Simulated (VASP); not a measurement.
# ZrBr (P-3m1) in VASP: single point with PBEsol

Aim: the single point of ZrBr with PBEsol.

All numbers are computed with VASP 6.6.1; they aren't measurements. Logs are shortened: lines on timing, memory, paths and dates and some standing lists are left out, and cuts for length are marked.

**1. The cell of the first run**

The structure is trigonal, space group P-3m1 (No. 164). The conventional cell has a = 3.454 Å, b = 3.454 Å, c = 9.989 Å, α = 90.00°, β = 90.00°, γ = 120.00°. Zr (site symmetry 3m) has 3 Br at 2.78 Å and 9 Zr at 3.17 to 3.45 Å within 3.7 Å. Br (site symmetry 3m) has 3 Zr at 2.78 Å and 6 Br at 3.45 Å within 3.7 Å.

**2. Single point, PBEsol, non-collinear spin, zero start, spin-orbit coupling**

File INCAR:

```
PREC = Accurate ; ENCUT = 520
EDIFF = 1E-7 ; ISMEAR = -1
SIGMA = 0.05 ; LREAL = False
LASPH = True ; NELM = 150
ALGO = Normal ; ISIF = 2
LWAVE = False ; LCHARG = True
LNONCOLLINEAR = True ; MAGMOM = 0 0 0 0 0 0 0 0 0 0 0 0
LORBIT = 11 ; LSORBIT = True
GGA_COMPAT = False ; LORBMOM = True
LMAXMIX = 4 ; GGA = PS
LVHAR = True ; NBANDS = 52
```

File KPOINTS:

```
regular mesh
0
Gamma
  6 6 2
```

File POSCAR:

```
ZrBr
1.0
    3.4543871541      0.0000000000      0.0000000000
   -1.7271935771      2.9915870300      0.0000000000
    0.0000000000      0.0000000000      9.9888638300
Zr Br
2 2
Direct
    0.6666666700      0.3333333300      0.6234827000
    0.3333333300      0.6666666700      0.3765173000
    0.6666666700      0.3333333300      0.1825814900
    0.3333333300      0.6666666700      0.8174185100
```

Potentials or basis: VASP PAW PBE potentials, release 64 (Zr_sv, Br).

Command:

```sh
cat potpaw_PBE.64/Zr_sv/POTCAR potpaw_PBE.64/Br/POTCAR > POTCAR
mpirun -np 1 vasp_ncl > vasp.out
```

OUTCAR:

```text
PREC = Accurate
   ENCUT = 520
   EDIFF = 1E-7
   ISMEAR = -1
   LREAL = False
   LASPH = True
   NELM = 150
   ISIF = 2
   LNONCOLLINEAR = True
   LORBIT = 11
   LSORBIT = True
   GGA = PS

 ion  position               nearest neighbor table
   1  0.667  0.333  0.623-   4 2.78   4 2.78   4 2.78   2 3.17   2 3.17   2 3.17
   2  0.333  0.667  0.377-   3 2.78   3 2.78   3 2.78   1 3.17   1 3.17   1 3.17
   3  0.667  0.333  0.183-   2 2.78   2 2.78   2 2.78
   4  0.333  0.667  0.817-   1 2.78   1 2.78   1 2.78

  LATTYP: Found a hexagonal cell.
 ALAT       =     3.4543871541
 C/A-ratio  =     2.8916457202

  Lattice vectors:

 A1 = (   3.4543871541,   0.0000000000,   0.0000000000)
 A2 = (  -1.7271935771,   2.9915870300,   0.0000000000)
 A3 = (   0.0000000000,   0.0000000000,   9.9888638300)

Analysis of symmetry for initial positions (statically):
=====================================================================
 Subroutine PRICEL returns:
 Original cell was already a primitive cell.

 Routine SETGRP: Setting up the symmetry group for a
 hexagonal supercell.

 Subroutine GETGRP returns: Found 12 space group operations
 (whereof 12 operations were pure point group operations)
 out of a pool of 24 trial point group operations.

The static configuration has the point symmetry D_3d.

Analysis of symmetry for dynamics (positions and initial velocities):
=====================================================================
 Subroutine PRICEL returns:
 Original cell was already a primitive cell.

 Routine SETGRP: Setting up the symmetry group for a
 hexagonal supercell.

 Subroutine GETGRP returns: Found 12 space group operations
 (whereof 12 operations were pure point group operations)
 out of a pool of 24 trial point group operations.

The dynamic configuration has the point symmetry D_3d.

Analysis of structural, dynamic, and magnetic symmetry:
=====================================================================
 Subroutine PRICEL returns:
 Original cell was already a primitive cell.

 Routine SETGRP: Setting up the symmetry group for a
 hexagonal supercell.

 Subroutine GETGRP returns: Found 12 space group operations
 (whereof 12 operations were pure point group operations)
 out of a pool of 24 trial point group operations.

The overall configuration has the point symmetry D_3d.

 Subroutine INISYM returns: Found 12 space group operations
 (whereof 12 operations are pure point group operations),
 and found     1 'primitive' translations

----------------------------------------------------------------------------------------

                                     Primitive cell

  volume of cell :     103.2259

  direct lattice vectors                    reciprocal lattice vectors
     3.454387154  0.000000000  0.000000000     0.289486950  0.167135368  0.000000000
    -1.727193577  2.991587030  0.000000000     0.000000000  0.334270737  0.000000000
     0.000000000  0.000000000  9.988863830     0.000000000  0.000000000  0.100111486

  length of vectors
     3.454387154  3.454387154  9.988863830     0.334270737  0.334270737  0.100111486

  position of ions in fractional coordinates (direct lattice)
     0.666666670  0.333333330  0.623482700
     0.333333330  0.666666670  0.376517300
     0.666666670  0.333333330  0.182581490
     0.333333330  0.666666670  0.817418510

  ion indices of the primitive-cell ions
   primitive index   ion index
                 1           1
                 2           2
                 3           3
                 4           4

----------------------------------------------------------------------------------------

 KPOINTS: regular mesh
[... 99 lines left out ...]

 number of electron      38.0000000 magnetization       0.0000000     -0.0000000      0.0000000

 Free energy of the ion-electron system (eV)
  ---------------------------------------------------
  ext. energy  EPLUGINS =         0.00000000
  ---------------------------------------------------
  free energy    TOTEN  =       -25.99693965 eV

  energy without entropy =      -25.97276489  energy(sigma->0) =      -25.98485227

 E-fermi :   5.8801     XC(G=0):  -9.8603

 val. band max:        5.8312333290   @ k =   0.1667   0.1667   0.5000
 cond. band min:       5.8896282545   @ k =   0.1667   0.0000   0.0000
 fundamental gap:      0.0583949255
 Fermi energy:         5.8800585040

 k-point     1 :       0.0000    0.0000    0.0000
  band No.  band energies     occupation
      1     -43.2991      1.00000
      2     -43.2991      1.00000
      3     -43.2244      1.00000
      4     -43.2244      1.00000
      5     -22.4838      1.00000
      6     -22.4838      1.00000
[... 731 lines left out ...]
     49       9.1088      0.00000
     50       9.1088      0.00000
 [bands above 50 left out]

------------------------ aborting loop because EDIFF is reached ----------------------------------------

  FORCE on cell =-STRESS in cart. coord.  units (eV):
  Direction    XX          YY          ZZ          XY          YZ          ZX
  --------------------------------------------------------------------------------------
  -------------------------------------------------------------------------------------
  Total       -1.9807566     -1.9807566     -1.4261035      0.0000000      0.0000000     -0.0000000
  in kB      -30.7434741    -30.7434741    -22.1346615      0.0000000      0.0000000     -0.0000000
  external PRESSURE =     -27.8738699 kB  Pullay stress =       0.0000000 kB

 VOLUME and BASIS-vectors are now :
 -----------------------------------------------------------------------------
  energy-cutoff  :      520.00
  volume of cell :      103.23
      direct lattice vectors                 reciprocal lattice vectors
     3.454387154  0.000000000  0.000000000     0.289486950  0.167135368  0.000000000
    -1.727193577  2.991587030  0.000000000     0.000000000  0.334270737  0.000000000
     0.000000000  0.000000000  9.988863830     0.000000000  0.000000000  0.100111486

 POSITION                                       TOTAL-FORCE (eV/Angst)
 -----------------------------------------------------------------------------------
      1.72719      0.99720      6.22788        -0.000000      0.000000      0.141316
     -0.00000      1.99439      3.76098         0.000000     -0.000000     -0.141316
      1.72719      0.99720      1.82378        -0.000000      0.000000      0.268965
     -0.00000      1.99439      8.16508         0.000000      0.000000     -0.268965
 -----------------------------------------------------------------------------------
    total drift:                                0.000000      0.000000      0.000000

  FREE ENERGIE OF THE ION-ELECTRON SYSTEM (eV)
  ---------------------------------------------------
  free  energy   TOTEN  =       -25.9969396522 eV

  energy  without entropy=      -25.9727648936  energy(sigma->0) =      -25.98485227

 orbital moment (x)

 # of ion     p       d       tot
 ----------------------------------------
  1         0.000   0.000   0.000
  2         0.000  -0.000  -0.000
  3        -0.000   0.000  -0.000
  4        -0.000   0.000  -0.000
 ----------------------------------------
           -0.000   0.000  -0.000

 orbital moment (y)

 # of ion     p       d       tot
 ----------------------------------------
  1         0.000   0.000   0.000
  2         0.000   0.000   0.000
  3        -0.000  -0.000  -0.000
  4        -0.000   0.000  -0.000
 ----------------------------------------
           -0.000   0.000   0.000

 orbital moment (z)

 # of ion     p       d       tot
 ----------------------------------------
  1         0.000  -0.000  -0.000
  2         0.000   0.000   0.000
  3         0.000  -0.000  -0.000
  4         0.000   0.000   0.000
 ----------------------------------------
            0.000   0.000   0.000

 Spin-Orbit-Coupling matrix elements

 Ion:    1  E_soc:     -0.1430799
 l=   1
     0.0000000    -0.0230067    -0.0229031
    -0.0230067     0.0000000    -0.0230067
    -0.0229031    -0.0230067     0.0000000
 l=   2
     0.0000000    -0.0001553     0.0000000    -0.0001553    -0.0008544
    -0.0001553     0.0000000    -0.0005153    -0.0001174    -0.0001553
     0.0000000    -0.0005153     0.0000000    -0.0005153     0.0000000
    -0.0001553    -0.0001174    -0.0005153     0.0000000    -0.0001553
    -0.0008544    -0.0001553     0.0000000    -0.0001553     0.0000000
 l=   3
     0.0000000     0.0000000     0.0000000     0.0000000     0.0000000     0.0000000     0.0000000
     0.0000000     0.0000000     0.0000000     0.0000000     0.0000000     0.0000000     0.0000000
     0.0000000     0.0000000     0.0000000     0.0000000     0.0000000     0.0000000     0.0000000
     0.0000000     0.0000000     0.0000000     0.0000000     0.0000000     0.0000000     0.0000000
[... 49 lines left out ...]
 l=   2
     0.0000000     0.0000002     0.0000000     0.0000002    -0.0000024
     0.0000002     0.0000000     0.0000002     0.0000033     0.0000002
     0.0000000     0.0000002     0.0000000     0.0000002     0.0000000
     0.0000002     0.0000033     0.0000002     0.0000000     0.0000002
    -0.0000024     0.0000002     0.0000000     0.0000002     0.0000000
 l=   3
     0.0000000     0.0000000     0.0000000     0.0000000     0.0000000     0.0000000     0.0000000
     0.0000000     0.0000000     0.0000000     0.0000000     0.0000000     0.0000000     0.0000000
     0.0000000     0.0000000     0.0000000     0.0000000     0.0000000     0.0000000     0.0000000
     0.0000000     0.0000000     0.0000000     0.0000000     0.0000000     0.0000000     0.0000000
     0.0000000     0.0000000     0.0000000     0.0000000     0.0000000     0.0000000     0.0000000
     0.0000000     0.0000000     0.0000000     0.0000000     0.0000000     0.0000000     0.0000000
     0.0000000     0.0000000     0.0000000     0.0000000     0.0000000     0.0000000     0.0000000

 total charge

# of ion       s       p       d       tot
------------------------------------------
    1        2.184   5.966   1.560   9.710
    2        2.184   5.966   1.560   9.710
    3        1.608   3.235   0.033   4.876
    4        1.608   3.235   0.033   4.876
--------------------------------------------------
tot          7.584  18.402   3.186  29.172

 magnetization (x)

# of ion       s       p       d       tot
------------------------------------------
    1       -0.000   0.000  -0.000  -0.000
    2        0.000   0.000  -0.000  -0.000
    3        0.000   0.000  -0.000  -0.000
    4        0.000   0.000  -0.000  -0.000
--------------------------------------------------
tot          0.000   0.000  -0.000  -0.000

 magnetization (y)

# of ion       s       p       d       tot
------------------------------------------
    1        0.000  -0.000   0.000   0.000
    2        0.000   0.000   0.000   0.000
    3       -0.000   0.000   0.000  -0.000
    4        0.000   0.000   0.000   0.000
--------------------------------------------------
tot          0.000   0.000   0.000   0.000

 magnetization (z)

# of ion       s       p       d       tot
------------------------------------------
    1        0.000   0.000   0.000   0.000
    2        0.000   0.000   0.000   0.000
    3        0.000   0.000   0.000   0.000
    4        0.000   0.000   0.000   0.000
--------------------------------------------------
tot          0.000   0.000   0.000   0.000
```

Wall time 2.6 min (1 thread of Intel Xeon Platinum 8488C (Sapphire Rapids), shared host); peak memory 0.52 GiB.

What came out:

* Free energy: -25.9969 eV
* Pressure: -2.8 GPa
* Largest force: 0.269 eV/Å
* Net moment: 0.00 μB per cell
* Valence electrons inside the program's atomic spheres: Zr 9.71; Br 4.88

Forces on the atoms (eV/Å):
```
Zr   0.000  0.000  0.141
Zr   0.000  0.000 -0.141
Br   0.000  0.000  0.269
Br   0.000  0.000 -0.269
```

Moments on the atoms (μB; x, y, z):
```
Zr  0.00 0.00 0.00
Zr  0.00 0.00 0.00
Br  0.00 0.00 0.00
Br  0.00 0.00 0.00
```

Caveat: the PAW data sets were made with another functional, which shifts forces and pressure a little; this functional lacks dispersion, which binds layers or chains, so the pressure and a relaxed spacing across them are unreliable.
